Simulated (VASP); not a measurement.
# Dynamics of CoSn at finite temperature, part 3 of 3

How do the atoms of CoSn move at these temperatures? The start is a computed cell from the Materials Project.

VASP 6.6.1; PBE, spin-polarised from a ferromagnetic start; plane waves and PAW (Sn, Co).

So far. Step 2 (Relax the host): The run ended after 3 ionic steps, 0.027 eV below its first step, once forces and stress met EDIFFG = -0.02.

**3. Molecular dynamics (continued)**

Parts of OUTCAR (step 3):

```text
 Found      8 irreducible k-points:

   k-points           NKPTS =      8   k-points in BZ     NKDIM =      8   number of bands    NBANDS=    128

   dimension x,y,z NGX =    40 NGY =   40 NGZ =   28
   dimension x,y,z NGXF=    80 NGYF=   80 NGZF=   56

   ENCUT  =  230.0 eV  16.90 Ry    4.11 a.u.  12.48 12.48  8.37*2*pi/ulx,y,z

   NELECT =     156.0000    total number of electrons

 E-fermi :   7.7273

 spin component 1
 k-point     1 :       0.0000    0.0000    0.0000
  band No.  band energies     occupation
    ...
     75       7.2860      0.98619
     76       7.3333      0.97834
     77       7.3796      0.96652
     78       7.4476      0.93735
     79       7.5315      0.86916
     80       7.9465      0.10716
     81       7.9853      0.07618
     82       8.1336      0.01929
     83       8.1714      0.01346
     84       8.2634      0.00557
    ...

 k-point     2 :       0.5000    0.0000   -0.0000
  band No.  band energies     occupation
    ...
     74       7.3849      0.96482
     75       7.4375      0.94283
     76       7.4674      0.92511
     77       7.7012      0.56272
     78       7.7193      0.51937
     79       7.8639      0.21069
     80       7.8866      0.17644
     81       7.9636      0.09236
     82       8.0118      0.06004
     83       8.0571      0.03958
    ...

 k-point     3 :       0.0000    0.5000    0.5000
  band No.  band energies     occupation
    ...
     73       7.3604      0.97204
     74       7.3894      0.96333
     75       7.4482      0.93700
     76       7.4548      0.93313
     77       7.6901      0.58909
     78       7.8188      0.29223
     79       7.8590      0.21860
     80       7.9221      0.13199
     81       8.0085      0.06184
     82       8.0213      0.05505
    ...

 k-point     4 :       0.5000    0.0000    0.5000
  band No.  band energies     occupation
    ...
     73       7.3483      0.97504
     74       7.3921      0.96240
     75       7.4182      0.95212
     76       7.4975      0.90225
     77       7.6269      0.72528
     78       7.7713      0.39516
     79       7.8745      0.19416
     80       7.9771      0.08199
     81       8.0060      0.06328
     82       8.0259      0.05277
    ...

  Total      -12.4653378     -6.6667005    -10.9014199      1.1310445     -0.6769217     -0.3305710
  in kB      -48.7611184    -26.0783765    -42.6434834      4.4243481     -2.6479394     -1.2931068
  external PRESSURE =     -39.1609928 kB  Pullay stress =       0.0000000 kB

  energy-cutoff  :      230.00
  volume of cell :      409.58
      direct lattice vectors                 reciprocal lattice vectors
    -7.936826965  4.582329185  4.223174699     0.000000000  0.109114815  0.118394344
     7.936826965 -4.582329185  4.223174699     0.094496201  0.054557407  0.118394344
     2.645608988  4.582329185 -4.223174699     0.094496201  0.163672222  0.000000000

 POSITION                                       TOTAL-FORCE (eV/Angst)
 -----------------------------------------------------------------------------------
      0.09178      0.12334     -0.05922        -1.660654     -1.059404      0.362314
      2.63524      4.49965     -0.14607         0.659036      0.219206      0.485222
      5.07029      0.14253      4.25537         1.847951     -1.085382     -0.019320
     -2.66328      4.39345      4.13534         1.361018      2.436993      0.178985
      0.17523      3.04076      1.96167        -1.132468     -0.886936      1.818049
      7.97280     -1.59759      2.13958        -1.169114      0.526646     -2.039722
      2.63327     -1.41530      2.16471         0.850600     -1.093940      0.121695
      2.52767     -1.37149      6.37158         0.034475     -1.263259      0.394763
      2.47736      1.42856      2.20232         1.372887      0.719823     -0.364672
     -5.35447      6.34571      2.19255         1.326997     -1.504489     -2.287580
      0.25808      5.80261      2.09422        -1.202152      1.824492      0.545982
     -2.73493      1.62803      2.12248         0.127989     -0.488456     -0.469594
      2.53038     -0.01367      0.12868         1.051287      0.188382     -0.436117
      2.63545      0.13997      4.53735        -0.856491     -0.524002     -1.812174
      0.07286      4.40234     -0.13634        -0.678234      1.849788      0.593853
      7.90985     -0.00530      0.06804         0.069534     -0.280166     -0.212099
      1.34852      2.19333     -0.15006        -0.272380      0.841595      2.264798
      1.47890      2.41433      4.29093        -1.068625      0.440168     -0.608349
     -3.79334      2.43863      4.42684        -1.958920     -2.309737     -0.516082
      6.57078      2.25212     -0.04057         0.257615      0.003579      0.233697
     -1.29584      2.40921      0.01541        -1.122420     -0.852243     -0.032003
     -1.38171      2.04392      4.19316         1.788682      1.312813     -0.120733
     -3.95253      6.91759      0.02576        -0.107854      0.181523     -0.319092
      4.03034      2.08273     -0.20927         0.481846      0.808011      2.226956
 -----------------------------------------------------------------------------------
    total drift:                                0.000606      0.005006     -0.011223

  FREE ENERGIE OF THE ION-ELECTRON SYSTEM (eV)
  ---------------------------------------------------
  free  energy   TOTEN  =      -128.3038019496 eV

  energy  without entropy=     -127.6676947736  energy(sigma->0) =     -127.98574836

[... 11 further parts left out ...]
```

CONTCAR:

```
CoSn
   1.00000000000000
    -7.9368269651999999    4.5823291848999999    4.2231746991000003
     7.9368269651999999   -4.5823291848999999    4.2231746991000003
     2.6456089883999998    4.5823291848999999   -4.2231746991000003
  Sn              Co
    12    12
Direct
     0.0064468335713028    0.0083907397861973    0.0288593940487636
     0.4736854451404601    0.4772160559533428   -0.0145115037166320
     0.5193640680903735   -0.0092886846350196    0.5024513076495901
    -0.0310077467500489    0.4776266255731120    0.4674162651020297
     0.5640421055548250    0.4147046103174381    0.5142464152792464
     0.0789930027146224    0.9195529125023889    0.4919176609160963
     0.1018588306281357    0.4279083788107714    0.0171888339393841
     0.6047092071708571    0.9183894226859615    0.0143805548795086
     0.4166189023595263    0.5727813631380529    0.4679169211085840
     0.9519958453904523    0.0998131034130728    0.5326390855545766
     0.8810953291034749    0.5889077488437473   -0.0258856609849223
     0.4289322249779904    0.0816707466738309    0.0080232200422159
     0.0137425086445670    0.2535993782840980    0.2368729433452050
     0.5524686045102629    0.7938721384551519    0.2719481700090653
     0.4642180927333335    0.2309231390546158    0.7274261796225169
     0.0074770041464490    0.7552171740567258    0.7465832118825881
     0.2215579482029244    0.2293252479869228    0.4864163192625469
     0.7714604411243252    0.7794918806554862    0.5349089736696899
     0.7902035643389452    0.2987016669482440    0.0406803880445343
     0.2409363668876481    0.7389801504077210   -0.0104770976558516
     0.2647045986429273    0.0108122936823997    0.2718683149402705
     0.7194683112959066    0.4773909178308586    0.2039659961928272
     0.7578615738913956    0.0069568426135426    0.7587186416379347
     0.2024796623116711    0.4697028759014367    0.7217364846423587
```

The magnetic state follows from one typed start and may not be the lowest.

Rows from the run:

| time (fs) | T (K) | potential (meV/atom) |
| --- | --- | --- |
| 2.0 | 1200 | 0.0 |
| 22.0 | 772 | 53.5 |
| 42.0 | 304 | 114.2 |
| 62.0 | 489 | 97.9 |
| 82.0 | 630 | 93.1 |
| 102.0 | 672 | 98.4 |
| 122.0 | 931 | 76.3 |
| 142.0 | 882 | 93.1 |
| 160.0 | 776 | 115.5 |
| 180.0 | 832 | 120.5 |
| 200.0 | 1021 | 112.1 |
| 220.0 | 1100 | 118.7 |
| 240.0 | 1024 | 142.0 |
| 260.0 | 1164 | 138.6 |
| 280.0 | 1042 | 166.6 |
| 300.0 | 1166 | 163.8 |

Mean square displacement at the end: Sn 0.048 Å², Co 0.047 Å².

Positions (Å) and forces (eV/Å) at 300.0 fs:

```xyz
24
Lattice="-7.937 4.582 4.223 7.937 -4.582 4.223 2.646 4.582 -4.223" Properties=species:S:1:pos:R:3:forces:R:3 pbc="T T T"
Sn    0.092    0.123   -0.059   -1.661   -1.059    0.362
Sn    2.635    4.500   -0.146    0.659    0.219    0.485
Sn    5.070    0.143    4.255    1.848   -1.085   -0.019
Sn   -2.663    4.393    4.135    1.361    2.437    0.179
Sn    0.175    3.041    1.962   -1.132   -0.887    1.818
Sn    7.973   -1.598    2.140   -1.169    0.527   -2.040
Sn    2.633   -1.415    2.165    0.851   -1.094    0.122
Sn    2.528   -1.371    6.372    0.034   -1.263    0.395
Sn    2.477    1.429    2.202    1.373    0.720   -0.365
Sn   -5.354    6.346    2.193    1.327   -1.504   -2.288
Sn    0.258    5.803    2.094   -1.202    1.824    0.546
Sn   -2.735    1.628    2.122    0.128   -0.488   -0.470
Co    2.530   -0.014    0.129    1.051    0.188   -0.436
Co    2.635    0.140    4.537   -0.856   -0.524   -1.812
Co    0.073    4.402   -0.136   -0.678    1.850    0.594
Co    7.910   -0.005    0.068    0.070   -0.280   -0.212
Co    1.349    2.193   -0.150   -0.272    0.842    2.265
Co    1.479    2.414    4.291   -1.069    0.440   -0.608
Co   -3.793    2.439    4.427   -1.959   -2.310   -0.516
Co    6.571    2.252   -0.041    0.258    0.004    0.234
Co   -1.296    2.409    0.015   -1.122   -0.852   -0.032
Co   -1.382    2.044    4.193    1.789    1.313   -0.121
Co   -3.953    6.918    0.026   -0.108    0.182   -0.319
Co    4.030    2.083   -0.209    0.482    0.808    2.227
```

This step gave:

| Property | Result |
| --- | --- |
| electronic cycles | 775 |
| electrons | 156 |
| moment of the cell, from the last line of the log | 0 μB |
| mean temperature over the second half | 1005 K |
| mean potential energy over the second half | -5.376 eV/atom |

Second half of the stage. The pair distribution g(r) by r; read off at these points:

| r (Å) | Sn-Sn | Sn-Co | Co-Co |
| --- | --- | --- | --- |
| 0.04 | 0 | 0 | 0 |
| 0.21 | 0 | 0 | 0 |
| 0.39 | 0 | 0 | 0 |
| 0.56 | 0 | 0 | 0 |
| 0.64 | 0 | 0 | 0 |
| 0.81 | 0 | 0 | 0 |
| 0.99 | 0 | 0 | 0 |
| 1.16 | 0 | 0 | 0 |
| 1.33 | 0 | 0 | 0 |
| 1.50 | 0 | 0 | 0 |
| 1.67 | 0 | 0 | 0 |
| 1.84 | 0 | 0 | 0 |
| 1.93 | 0 | 0 | 0 |
| 2.10 | 0 | 0 | 0 |
| 2.27 | 0 | 0.202 | 0.296 |
| 2.44 | 0 | 3.25 | 1.30 |
| 2.61 | 0.122 | 6.86 | 3.76 |
| 2.79 | 0.663 | 2.97 | 2.22 |
| 2.96 | 0.938 | 0.58 | 0.429 |
| 3.04 | 1.20 | 0.248 | 0.195 |
| 3.21 | 0.753 | 0 | 0 |
| 3.39 | 0.655 | 0 | 0 |
| 3.56 | 2.77 | 0 | 0 |
| 3.73 | 3.48 | 0 | 0 |
| 3.81 | 3.68 | 0 | 0.01 |
| 3.90 | 1.98 | 0 | 0.174 |
| 4.07 | 0.83 | 0.143 | 0.461 |
| 4.16 | 0.941 | 0.161 | 0.732 |
| 4.24 | 1.19 | 0.571 | 0.834 |
| 4.33 | 0.682 | 1.38 | 1.30 |
| 4.50 | 0.021 | 2.98 | 1.21 |
| 4.67 | 0 | 2.55 | 1.22 |
| 4.84 | 0.119 | 1.27 | 1.84 |
| 5.01 | 1.38 | 1.24 | 2.53 |
| 5.10 | 1.89 | 0.895 | 2.32 |
| 5.19 | 1.87 | 0.525 | 2.18 |
| 5.36 | 1.43 | 0.148 | 1.26 |
| 5.44 | 1.15 | 0.164 | 0.995 |
| 5.61 | 0.463 | 0.423 | 0.326 |
| 5.79 | 0.104 | 1.17 | 0.137 |
| 5.96 | 0.239 | 1.36 | 0.399 |

From every step, with the plain mean of all displacements taken off; figures from the saved frames alone differ a little. Mean square displacement against time:

| time (fs) | Sn (Å²) | Co (Å²) |
| --- | --- | --- |
| 10 | 0.0028 | 0.0039 |
| 20 | 0.0102 | 0.0135 |
| 30 | 0.0197 | 0.0241 |
| 40 | 0.0285 | 0.0312 |
| 50 | 0.0349 | 0.0336 |
| 60 | 0.0383 | 0.0333 |
| 70 | 0.0394 | 0.0328 |
| 80 | 0.039 | 0.033 |
| 90 | 0.0378 | 0.0329 |
| 100 | 0.0361 | 0.0309 |
| 110 | 0.0343 | 0.0271 |
| 120 | 0.0331 | 0.0237 |
| 130 | 0.0328 | 0.0234 |
| 140 | 0.0335 | 0.0265 |
| 150 | 0.0346 | 0.0313 |
| 160 | 0.0355 | 0.0358 |
| 170 | 0.0362 | 0.0391 |
| 180 | 0.0365 | 0.0414 |
| 190 | 0.0362 | 0.0435 |
| 200 | 0.0355 | 0.0466 |
| 210 | 0.0348 | 0.0515 |
| 220 | 0.0352 | 0.0574 |
| 230 | 0.0374 | 0.0611 |
| 240 | 0.0415 | 0.0593 |
| 250 | 0.047 | 0.0525 |
| 260 | 0.0524 | 0.0454 |
| 270 | 0.056 | 0.0421 |
| 280 | 0.0564 | 0.0427 |
| 290 | 0.0531 | 0.0449 |

**4. Summary of results**

* stage 1 (nhc, 1200 to 1200 K): mean temperature over the second half 1005 K

Over the second half of the last stage the temperature averages 1005 K, against a target of 1200 K at its end. The stage lasts 298 fs, and over its second half the mean square displacements average 0.042 Å² for Sn and 0.047 Å² for Co. In the last stage some displacements still grow at the end, so the places and amplitudes are not settled. The run is short and the cell small, so averages carry sampling noise and a crystal can overheat past its melting point. The mean temperature lies 16 % under its target: the short run had not settled, so its averages are not those of equilibrium. Pair distances beyond half the cell's width count periodic images.

Measured cost of the runs behind these results (VASP, PBE, spin-polarised, CoSn), all on 4 MPI ranks of Intel Xeon 6975P-C (Granite Rapids), shared host:

| run | atoms | k-mesh | cutoff | wall time |
| --- | --- | --- | --- | --- |
| cell relaxation | 6 | 5×5×6 | 350 eV | 30 s |
| dynamics of 150 steps | 24 | 2×2×2 | 230 eV | 45 min |

[Lines on the potential files, build, host, timing and source positions are cut from VASP's logs without a mark.]

[Logs are printed without paths, hosts, clocks, repeated set-up lines and the standing remarks that a program may print on its own settings, such as how far it seeks lower states.]

[Hosts, paths, dates, database ids (printed as entryN), source tags and the programs' standing remarks are cut or masked in the printed files.]

[Runs that stopped without an error message from VASP are left out.]
